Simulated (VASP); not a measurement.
# GdP (Fm-3m) in VASP: further runs

GdP is run at these levels: PBEsol; tasks: single point.

Program: VASP 6.6.1. These are calculated values, not measurements. Logs are shortened: lines on timing, memory, paths and dates and some standing lists are left out, and cuts for length are marked.

### 1 The cell of the first run

It takes space group Fm-3m (No. 225, cubic). The conventional cell has a = 5.500 Å, b = 5.500 Å, c = 5.500 Å, α = 90.00°, β = 90.00°, γ = 90.00°. Within 3.6 Å of Gd (site symmetry m-3m) lie 6 P at 2.75 Å. P (site symmetry m-3m) has 6 Gd at 2.75 Å within 3.6 Å.

### 2 Single point, PBEsol, collinear spin, ferromagnetic start

File INCAR:

```
ALGO     = Normal         # electronic algorithm
EDIFF    = 1E-6           # SCF threshold, eV
ENCUT    = 520            # plane-wave cutoff, eV
GGA      = PS             # functional
ISIF     = 2              # what is computed and relaxed
ISMEAR   = -1             # smearing method
ISPIN    = 2              # spin polarisation
LASPH    = True           # aspherical terms in the spheres
LCHARG   = True           # write CHGCAR
LELF     = True           # ELF
LMAXMIX  = 6              # l up to which the mixer works
LORBIT   = 11             # projections on sites
LREAL    = False          # projectors in reciprocal space
LVHAR    = True         
LWAVE    = False          # write WAVECAR
MAGMOM   = 7 0            # initial moments
NBANDS   = 22             # bands
NELM     = 150            # most SCF steps
PREC     = Accurate       # precision mode
SIGMA    = 0.15           # smearing width, eV
```

File KPOINTS:

```
k-points
0
Gamma
  9 9 9
```

File POSCAR:

```
GdP
1.0
    0.0000000000      2.7502155843      2.7502155843
    2.7502155843      0.0000000000      2.7502155843
    2.7502155843      2.7502155843      0.0000000000
Gd P
1 1
Direct
    0.0000000000      0.0000000000      0.0000000000
    0.5000000000      0.5000000000      0.5000000000
```

Potentials or basis: VASP PAW PBE potentials, release 64 (Gd, P).

Started as:

```console
cat potpaw_PBE.64/Gd/POTCAR potpaw_PBE.64/P/POTCAR > POTCAR
mpirun -np 1 vasp_std > vasp.out
```

OUTCAR:

```text
EDIFF = 1E-6
   ENCUT = 520
   GGA = PS
   ISIF = 2
   ISMEAR = -1
   ISPIN = 2
   LASPH = True
   LORBIT = 11
   LREAL = False
   NELM = 150
   PREC = Accurate

 ion  position               nearest neighbor table
   1  0.000  0.000  0.000-   2 2.75   2 2.75   2 2.75   2 2.75   2 2.75   2 2.75
   2  0.500  0.500  0.500-   1 2.75   1 2.75   1 2.75   1 2.75   1 2.75   1 2.75

  LATTYP: Found a face centered cubic cell.
 ALAT       =     5.5004311686

  Lattice vectors:

 A1 = (   0.0000000000,   2.7502155843,   2.7502155843)
 A2 = (   2.7502155843,   0.0000000000,   2.7502155843)
 A3 = (   2.7502155843,   2.7502155843,   0.0000000000)

Analysis of symmetry for initial positions (statically):
=====================================================================
 Subroutine PRICEL returns:
 Original cell was already a primitive cell.

 Routine SETGRP: Setting up the symmetry group for a
 face centered cubic supercell.

 Subroutine GETGRP returns: Found 48 space group operations
 (whereof 48 operations were pure point group operations)
 out of a pool of 48 trial point group operations.

The static configuration has the point symmetry O_h .

Analysis of symmetry for dynamics (positions and initial velocities):
=====================================================================
 Subroutine PRICEL returns:
 Original cell was already a primitive cell.

 Routine SETGRP: Setting up the symmetry group for a
 face centered cubic supercell.

 Subroutine GETGRP returns: Found 48 space group operations
 (whereof 48 operations were pure point group operations)
 out of a pool of 48 trial point group operations.

The dynamic configuration has the point symmetry O_h .

Analysis of structural, dynamic, and magnetic symmetry:
=====================================================================
 Subroutine PRICEL returns:
 Original cell was already a primitive cell.

 Routine SETGRP: Setting up the symmetry group for a
 face centered cubic supercell.

 Subroutine GETGRP returns: Found 48 space group operations
 (whereof 48 operations were pure point group operations)
 out of a pool of 48 trial point group operations.

The overall configuration has the point symmetry O_h .

 Subroutine INISYM returns: Found 48 space group operations
 (whereof 48 operations are pure point group operations),
 and found     1 'primitive' translations

----------------------------------------------------------------------------------------

                                     Primitive cell

  volume of cell :      41.6035

  direct lattice vectors                    reciprocal lattice vectors
     0.000000000  2.750215584  2.750215584    -0.181803929  0.181803929  0.181803929
     2.750215584  0.000000000  2.750215584     0.181803929 -0.181803929  0.181803929
     2.750215584  2.750215584  0.000000000     0.181803929  0.181803929 -0.181803929

  length of vectors
     3.889392179  3.889392179  3.889392179     0.314893643  0.314893643  0.314893643

  position of ions in fractional coordinates (direct lattice)
     0.000000000  0.000000000  0.000000000
     0.500000000  0.500000000  0.500000000

  ion indices of the primitive-cell ions
   primitive index   ion index
                 1           1
                 2           2

----------------------------------------------------------------------------------------

 KPOINTS: k-points

Automatic generation of k-mesh.
 Grid dimensions read from file:
 generate k-points for:    9    9    9

 Generating k-lattice:

  Cartesian coordinates                     Fractional coordinates (reciprocal lattice)
    -0.020200437  0.020200437  0.020200437     0.111111111  0.000000000  0.000000000
     0.020200437 -0.020200437  0.020200437     0.000000000  0.111111111  0.000000000
     0.020200437  0.020200437 -0.020200437     0.000000000  0.000000000  0.111111111

  Length of vectors
     0.034988183  0.034988183  0.034988183

  Shift w.r.t. Gamma in fractional coordinates (k-lattice)
     0.000000000  0.000000000  0.000000000

 Subroutine IBZKPT returns following result:
 ===========================================

 Found     35 irreducible k-points:

 Following reciprocal coordinates:
            Coordinates               Weight
  0.000000  0.000000  0.000000      1.000000
  0.111111  0.000000  0.000000      8.000000
  0.222222  0.000000  0.000000      8.000000
  0.333333  0.000000  0.000000      8.000000
  0.444444  0.000000  0.000000      8.000000
  0.111111  0.111111  0.000000      6.000000
[... 16 lines left out ...]
 -0.333333  0.333333  0.000000     12.000000
  0.444444  0.444444  0.000000      6.000000
 [... further k-points ...]
   k-points           NKPTS =     35   k-points in BZ     NKDIM =     35   number of bands    NBANDS=     22
   number of dos      NEDOS =    301   number of ions     NIONS =      2
   total plane-waves  NPLWV =  27000
   dimension x,y,z NGX =    30 NGY =   30 NGZ =   30
   dimension x,y,z NGXF=    60 NGYF=   60 NGZF=   60
   ions per type =               1   1
   NGX,Y,Z   is equivalent  to a cutoff of  12.82, 12.82, 12.82 a.u.
   NGXF,Y,Z  is equivalent  to a cutoff of  25.65, 25.65, 25.65 a.u.
 SYSTEM =  unknown system
   PREC   = accura    normal or accurate (medium, high low for compatibility)
   ISTART =      0    job   : 0-new  1-cont  2-samecut
   ICHARG =      2    charge: 1-file 2-atom 10-const
   ISPIN  =      2    spin polarized calculation?
   LNONCOLLINEAR =      F non collinear calculations
   LSORBIT =      F    spin-orbit coupling
   LASPH  =      T    aspherical Exc in radial PAW
   ENCUT  =  520.0 eV  38.22 Ry    6.18 a.u.   7.23  7.23  7.23*2*pi/ulx,y,z
   NELM   =    150;   NELMIN=  2; NELMDL= -5     # of ELM steps
   EDIFF  = 0.1E-05   stopping-criterion for ELM
   LREAL  =      F    real-space projection
   EDIFFG = 0.1E-04   stopping-criterion for IOM
   NSW    =      0    number of steps for IOM
   IBRION =     -1    ionic relax: 0-MD 1-quasi-New 2-CG
   NFREE  =      0    steps in history (QN), initial steepest desc. (CG)
   ISIF   =      2    stress and relaxation
   ISYM   =      2    0-nonsym 1-usesym 2-fastsym
   POTIM  = 0.5000    time-step for ionic-motion
   TEBEG  =    0.0;   TEEND  =   0.0 temperature during run
   PSTRESS=    0.0 pullay stress
   NELECT =      23.0000    total number of electrons
   NUPDOWN=      -1.0000    fix difference up-down
   EMIN   =  10.00;   EMAX   =-10.00  energy-range for DOS
   EFERMI =   0.00;   METHOD = LEGACY
   ISMEAR =    -1;   SIGMA  =   0.15  broadening in eV -4-tet -1-fermi 0-gaus
   EFERMI_NEDOS =   21; number of points for ismear=-14 and -15
   IALGO  =     38    algorithm
   IMIX   =      4    mixing-type and parameters
     AMIX     =   0.40;   BMIX     =  1.00
     AMIX_MAG =   1.60;   BMIX_MAG =  1.00
  volume/ion in A,a.u.               =      20.80       140.38
  Fermi-wavevector in a.u.,A,eV,Ry     =   1.343613  2.539059 24.562524  1.805295
  Thomas-Fermi vector in A             =   2.471672
   LORBIT       =     11    0 simple, 1 ext, 2 COOP (PROOUT), +10 PAW based schemes
   GGA     = PS    functional components
   LHFCALC =     F    Hartree Fock is set to
   AEXX    =    0.0000 exact exchange contribution
   IVDW    =     0    specifies the selected vdW correction
   LEPSILON=     F    determine dielectric tensor
   LRPA    =     F    only Hartree local field effects (RPA)
 spin polarized calculation
  energy-cutoff  :      520.00
  volume of cell :       41.60
 maximum number of plane-waves:      1139
 NGX is ok and might be reduce to    30
   NGX = 15   NGY = 15   NGZ = 15

 number of electron      22.9999994 magnetization       6.9515936

 Free energy of the ion-electron system (eV)
  ---------------------------------------------------
  ext. energy  EPLUGINS =         0.00000000
  ---------------------------------------------------
  free energy    TOTEN  =       -20.99504173 eV

  energy without entropy =      -20.96858105  energy(sigma->0) =      -20.98181139

 E-fermi :   4.7661     XC(G=0): -11.1014

 val. band max:        4.6749762069   @ k =   0.4444   0.4444   0.0000
 cond. band min:       4.7757443803   @ k =   0.1111   0.0000   0.0000
 fundamental gap:      0.1007681734
 Fermi energy:         4.7660523978

 spin component 1

 k-point     1 :       0.0000    0.0000    0.0000
  band No.  band energies     occupation
      1     -39.2709      1.00000
      2     -16.5661      1.00000
      3     -16.5661      1.00000
      4     -16.5660      1.00000
      5      -5.8557      1.00000
      6       0.9385      1.00000
[... 14 lines left out ...]
     21       9.9826      0.00000
     22      13.3578      0.00000
[... 552 lines left out ...]
  band No.  band energies     occupation
      1     -39.2361      1.00000
      2     -16.9545      1.00000
      3     -16.7185      1.00000
      4     -16.7185      1.00000
      5      -4.7705      1.00000
      6       0.9966      1.00000
[... 14 lines left out ...]
     21      12.0191      0.00000
     22      16.1805      0.00000

 [... further k-points ...]

 spin component 2

 k-point     1 :       0.0000    0.0000    0.0000
  band No.  band energies     occupation
      1     -36.1851      1.00000
      2     -14.3626      1.00000
      3     -14.3626      1.00000
      4     -14.3626      1.00000
      5      -5.7841      1.00000
      6       4.5811      0.77437
[... 14 lines left out ...]
     21      10.2849      0.00000
     22      13.8606      0.00000
[... 552 lines left out ...]
  band No.  band energies     occupation
      1     -36.1376      1.00000
      2     -14.8756      1.00000
      3     -14.5620      1.00000
      4     -14.5620      1.00000
      5      -4.7767      1.00000
      6       2.7559      1.00000
[... 14 lines left out ...]
     21      12.9345      0.00000
     22      16.4828      0.00000

 [... further k-points ...]

------------------------ aborting loop because EDIFF is reached ----------------------------------------

  FORCE on cell =-STRESS in cart. coord.  units (eV):
  Direction    XX          YY          ZZ          XY          YZ          ZX
  --------------------------------------------------------------------------------------
  -------------------------------------------------------------------------------------
  Total        2.1564942      2.1564942      2.1564942     -0.0000000      0.0000000     -0.0000000
  in kB       83.0479014     83.0479014     83.0479014     -0.0000000      0.0000000     -0.0000000
  external PRESSURE =      83.0479014 kB  Pullay stress =       0.0000000 kB

 VOLUME and BASIS-vectors are now :
 -----------------------------------------------------------------------------
  energy-cutoff  :      520.00
  volume of cell :       41.60
      direct lattice vectors                 reciprocal lattice vectors
     0.000000000  2.750215584  2.750215584    -0.181803929  0.181803929  0.181803929
     2.750215584  0.000000000  2.750215584     0.181803929 -0.181803929  0.181803929
     2.750215584  2.750215584  0.000000000     0.181803929  0.181803929 -0.181803929

 POSITION                                       TOTAL-FORCE (eV/Angst)
 -----------------------------------------------------------------------------------
      0.00000      0.00000      0.00000        -0.000000     -0.000000      0.000000
      2.75022      2.75022      2.75022         0.000000      0.000000     -0.000000
 -----------------------------------------------------------------------------------
    total drift:                               -0.000000      0.000000      0.000000

  FREE ENERGIE OF THE ION-ELECTRON SYSTEM (eV)
  ---------------------------------------------------
  free  energy   TOTEN  =       -20.9950417293 eV

  energy  without entropy=      -20.9685810507  energy(sigma->0) =      -20.98181139

 total charge

# of ion       s       p       d       f       tot
--------------------------------------------------
    1        2.031   5.621   0.615   6.984  15.251
    2        1.037   1.563   0.000   0.000   2.600
--------------------------------------------------
tot          3.068   7.184   0.615   6.984  17.850

 magnetization (x)

# of ion       s       p       d       f       tot
--------------------------------------------------
    1       -0.005  -0.074   0.077   6.789   6.787
    2       -0.010  -0.062   0.000   0.000  -0.071
--------------------------------------------------
tot         -0.014  -0.136   0.077   6.789   6.716
```

Run time: 2.1 min. Hardware: 1 thread of AMD EPYC 9R45 (Zen 5), shared host; peak memory 0.2 GiB.

What came out:

```yaml
Free_energy: -20.9950 eV
Pressure: 8.3 GPa
Net_moment: 6.95 μB per cell
Site_moments: Gd +6.79; P -0.07 μB
Valence_electrons_inside_the_program's_atomic_spheres: Gd 15.25; P 2.60
```

Caveat: the cell is squeezed below the rest volume of this level; the PAW data sets were made with another functional, which shifts forces and pressure a little; spin-orbit coupling is left out, which moves the levels of the heavy elements; a cell with one magnetic atom can't hold antiferromagnetic order, which such compounds often take; semilocal functionals describe open f shells poorly, which spoils levels, moments and volumes. The state reached can hang on the start; a lower one may exist.

### 3 Single point, PBEsol, collinear spin, ferromagnetic start

This run uses another cell than the first one, of 21.75 Å³/atom.

File INCAR:

```
PREC = Accurate ; ENCUT = 520
EDIFF = 1E-6 ; ISMEAR = -1
SIGMA = 0.15 ; LREAL = F
LASPH = T ; NELM = 150
ALGO = Normal ; ISIF = 2
LWAVE = F ; LCHARG = T
ISPIN = 2 ; MAGMOM = 7 0
LORBIT = 11 ; LMAXMIX = 6
GGA = PS ; LELF = T
LVHAR = T ; NBANDS = 22
```

File KPOINTS:

```
regular mesh
0
Gamma
  9 9 9
```

File POSCAR:

```
GdP
1.0
    0.0000000000      2.7912696307      2.7912696307
    2.7912696307      0.0000000000      2.7912696307
    2.7912696307      2.7912696307      0.0000000000
Gd P
1 1
Direct
    0.0000000000      0.0000000000      0.0000000000
    0.5000000000      0.5000000000      0.5000000000
```

Potentials or basis: VASP PAW PBE potentials, release 64 (Gd, P).

Started as:

```console
cat potpaw_PBE.64/Gd/POTCAR potpaw_PBE.64/P/POTCAR > POTCAR
mpirun -np 1 vasp_std > vasp.out
```

It took 2.5 min on 1 thread of AMD EPYC 9R45 (Zen 5), shared host; peak memory 0.2 GiB.

Results (log left out):

- Free energy: -21.0638 eV
- Pressure: 3.4 GPa
- Band gap on the k mesh: zero (filled and empty bands overlap)
- Net moment: 6.96 μB per cell
- Site moments: Gd +6.79; P -0.07 μB
- Valence electrons inside the program's atomic spheres: Gd 15.21; P 2.58

Levels at points of the mesh, in eV from the Fermi level:
Spin up:
| k point | band 12 | band 13 | band 14 | band 15 | band 16 | band 17 | band 18 | band 19 |
| --- | --- | --- | --- | --- | --- | --- | --- | --- |
| (0.00, 0.00, 0.00) | -3.74 | 0.90 | 0.90 | 0.90 | 1.28 | 1.28 | 1.28 | 2.17 |
Spin down:
```
           k point  band 5  band 6  band 7  band 8  band 9  band 10  band 11  band 12
(0.00, 0.00, 0.00)  -10.41   -0.20   -0.20   -0.20    1.27     1.56     1.56     1.56
```

Caveat: the cell is squeezed below the rest volume of this level; the PAW data sets were made with another functional, which shifts forces and pressure a little; spin-orbit coupling is left out, which moves the levels of the heavy elements; a cell with one magnetic atom can't hold antiferromagnetic order, which such compounds often take; semilocal functionals describe open f shells poorly, which spoils levels, moments and volumes.

### 4 Single point, PBEsol, collinear spin, ferromagnetic start

This run uses another cell than the first one, of 22.69 Å³/atom.

File INCAR:

```
PREC = Accurate
ENCUT = 520
EDIFF = 1E-6
ISMEAR = -1
SIGMA = 0.15
LREAL = F
LASPH = T
NELM = 150
ALGO = Normal
ISIF = 2
LWAVE = F
LCHARG = T
ISPIN = 2
MAGMOM = 7 0
LORBIT = 11
LMAXMIX = 6
GGA = PS
LELF = T
LVHAR = T
NBANDS = 22
```

File KPOINTS:

```
Automatic mesh
0
Gamma
  9 9 9
```

File POSCAR:

```
GdP
1.0
    0.0000000000      2.8311502993      2.8311502993
    2.8311502993      0.0000000000      2.8311502993
    2.8311502993      2.8311502993      0.0000000000
Gd P
1 1
Direct
    0.0000000000      0.0000000000      0.0000000000
    0.5000000000      0.5000000000      0.5000000000
```

Started as:

```console
cat potpaw_PBE.64/Gd/POTCAR potpaw_PBE.64/P/POTCAR > POTCAR
mpirun -np 1 vasp_std > vasp.out
```

Run time: 2 min. Hardware: 1 thread of AMD EPYC 9R45 (Zen 5), shared host; peak memory 0.2 GiB.

It converged, with:

| Quantity | Value |
| --- | --- |
| Free energy | -21.0820 eV |
| Pressure | -0.4 GPa |
| Band gap on the k mesh | zero (filled and empty bands overlap) |
| Net moment | 6.97 μB per cell |
| Site moments | Gd +6.79; P -0.06 μB |
| Valence electrons inside the program's atomic spheres | Gd 15.18; P 2.56 |

Levels at points of the mesh, in eV from the Fermi level:
Spin up:
| k point | band 13 | band 14 | band 15 | band 16 | band 17 | band 18 |
| --- | --- | --- | --- | --- | --- | --- |
| (0.00, 0.00, 0.00) | 0.81 | 0.81 | 0.81 | 1.30 | 1.30 | 1.30 |
Spin down:
```csv
k point,band 6,band 7,band 8,band 9,band 10,band 11
"(0.00, 0.00, 0.00)",-0.22,-0.22,-0.22,1.16,1.42,1.42
```

Caveat: the PAW data sets were made with another functional, which shifts forces and pressure a little; spin-orbit coupling is left out, which moves the levels of the heavy elements; a cell with one magnetic atom can't hold antiferromagnetic order, which such compounds often take; semilocal functionals describe open f shells poorly, which spoils levels, moments and volumes. The state reached can hang on the start; a lower one may exist.

### 5 Single point, PBEsol, collinear spin, ferromagnetic start

This run uses another cell than the first one, of 23.64 Å³/atom.

File INCAR:

```
PREC = Accurate ; ENCUT = 520
EDIFF = 1E-7 ; ISMEAR = -1
SIGMA = 0.15 ; LREAL = False
LASPH = True ; NELM = 150
ALGO = Normal ; ISIF = 2
LWAVE = False ; LCHARG = False
ISPIN = 2 ; MAGMOM = 7 0
LORBIT = 11 ; LMAXMIX = 6
GGA = PS ; NBANDS = 22
```

File KPOINTS:

```
regular mesh
0
Gamma
  9 9 9
```

File POSCAR:

```
GdP
1.0
    0.0000000000      2.8699380000      2.8699380000
    2.8699380000      0.0000000000      2.8699380000
    2.8699380000      2.8699380000      0.0000000000
Gd P
1 1
Direct
    0.0000000000      0.0000000000      0.0000000000
    0.5000000000      0.5000000000      0.5000000000
```

Started as:

```console
cat potpaw_PBE.64/Gd/POTCAR potpaw_PBE.64/P/POTCAR > POTCAR
mpirun -np 1 vasp_std > vasp.out
```

Run time: 2.6 min. Hardware: 1 thread of AMD EPYC 9R45 (Zen 5), shared host; peak memory 0.21 GiB.

Results (log left out):

```yaml
Free_energy: -21.0588 eV
Pressure: -3.6 GPa
Band_gap_on_the_k_mesh: zero (filled and empty bands overlap)
Net_moment: 6.97 μB per cell
Site_moments: Gd +6.80; P -0.06 μB
Valence_electrons_inside_the_program's_atomic_spheres: Gd 15.15; P 2.54
```

Levels at points of the mesh, in eV from the Fermi level:
Spin up:
| k point | band 13 | band 14 | band 15 | band 16 | band 17 | band 18 |
| --- | --- | --- | --- | --- | --- | --- |
| (0.00, 0.00, 0.00) | 0.72 | 0.72 | 0.72 | 1.32 | 1.32 | 1.32 |
Spin down:
```csv
k point,band 4,band 5,band 6,band 7,band 8,band 9,band 10,band 11,band 12,band 13
"(0.00, 0.00, 0.00)",-19.54,-10.15,-0.24,-0.24,-0.24,1.06,1.29,1.29,1.29,1.91
```

Caveat: the cell is stretched beyond the rest volume of this level; the PAW data sets were made with another functional, which shifts forces and pressure a little; spin-orbit coupling is left out, which moves the levels of the heavy elements; a cell with one magnetic atom can't hold antiferromagnetic order, which such compounds often take; semilocal functionals describe open f shells poorly, which spoils levels, moments and volumes.

(Continued in part 2 of 2.)
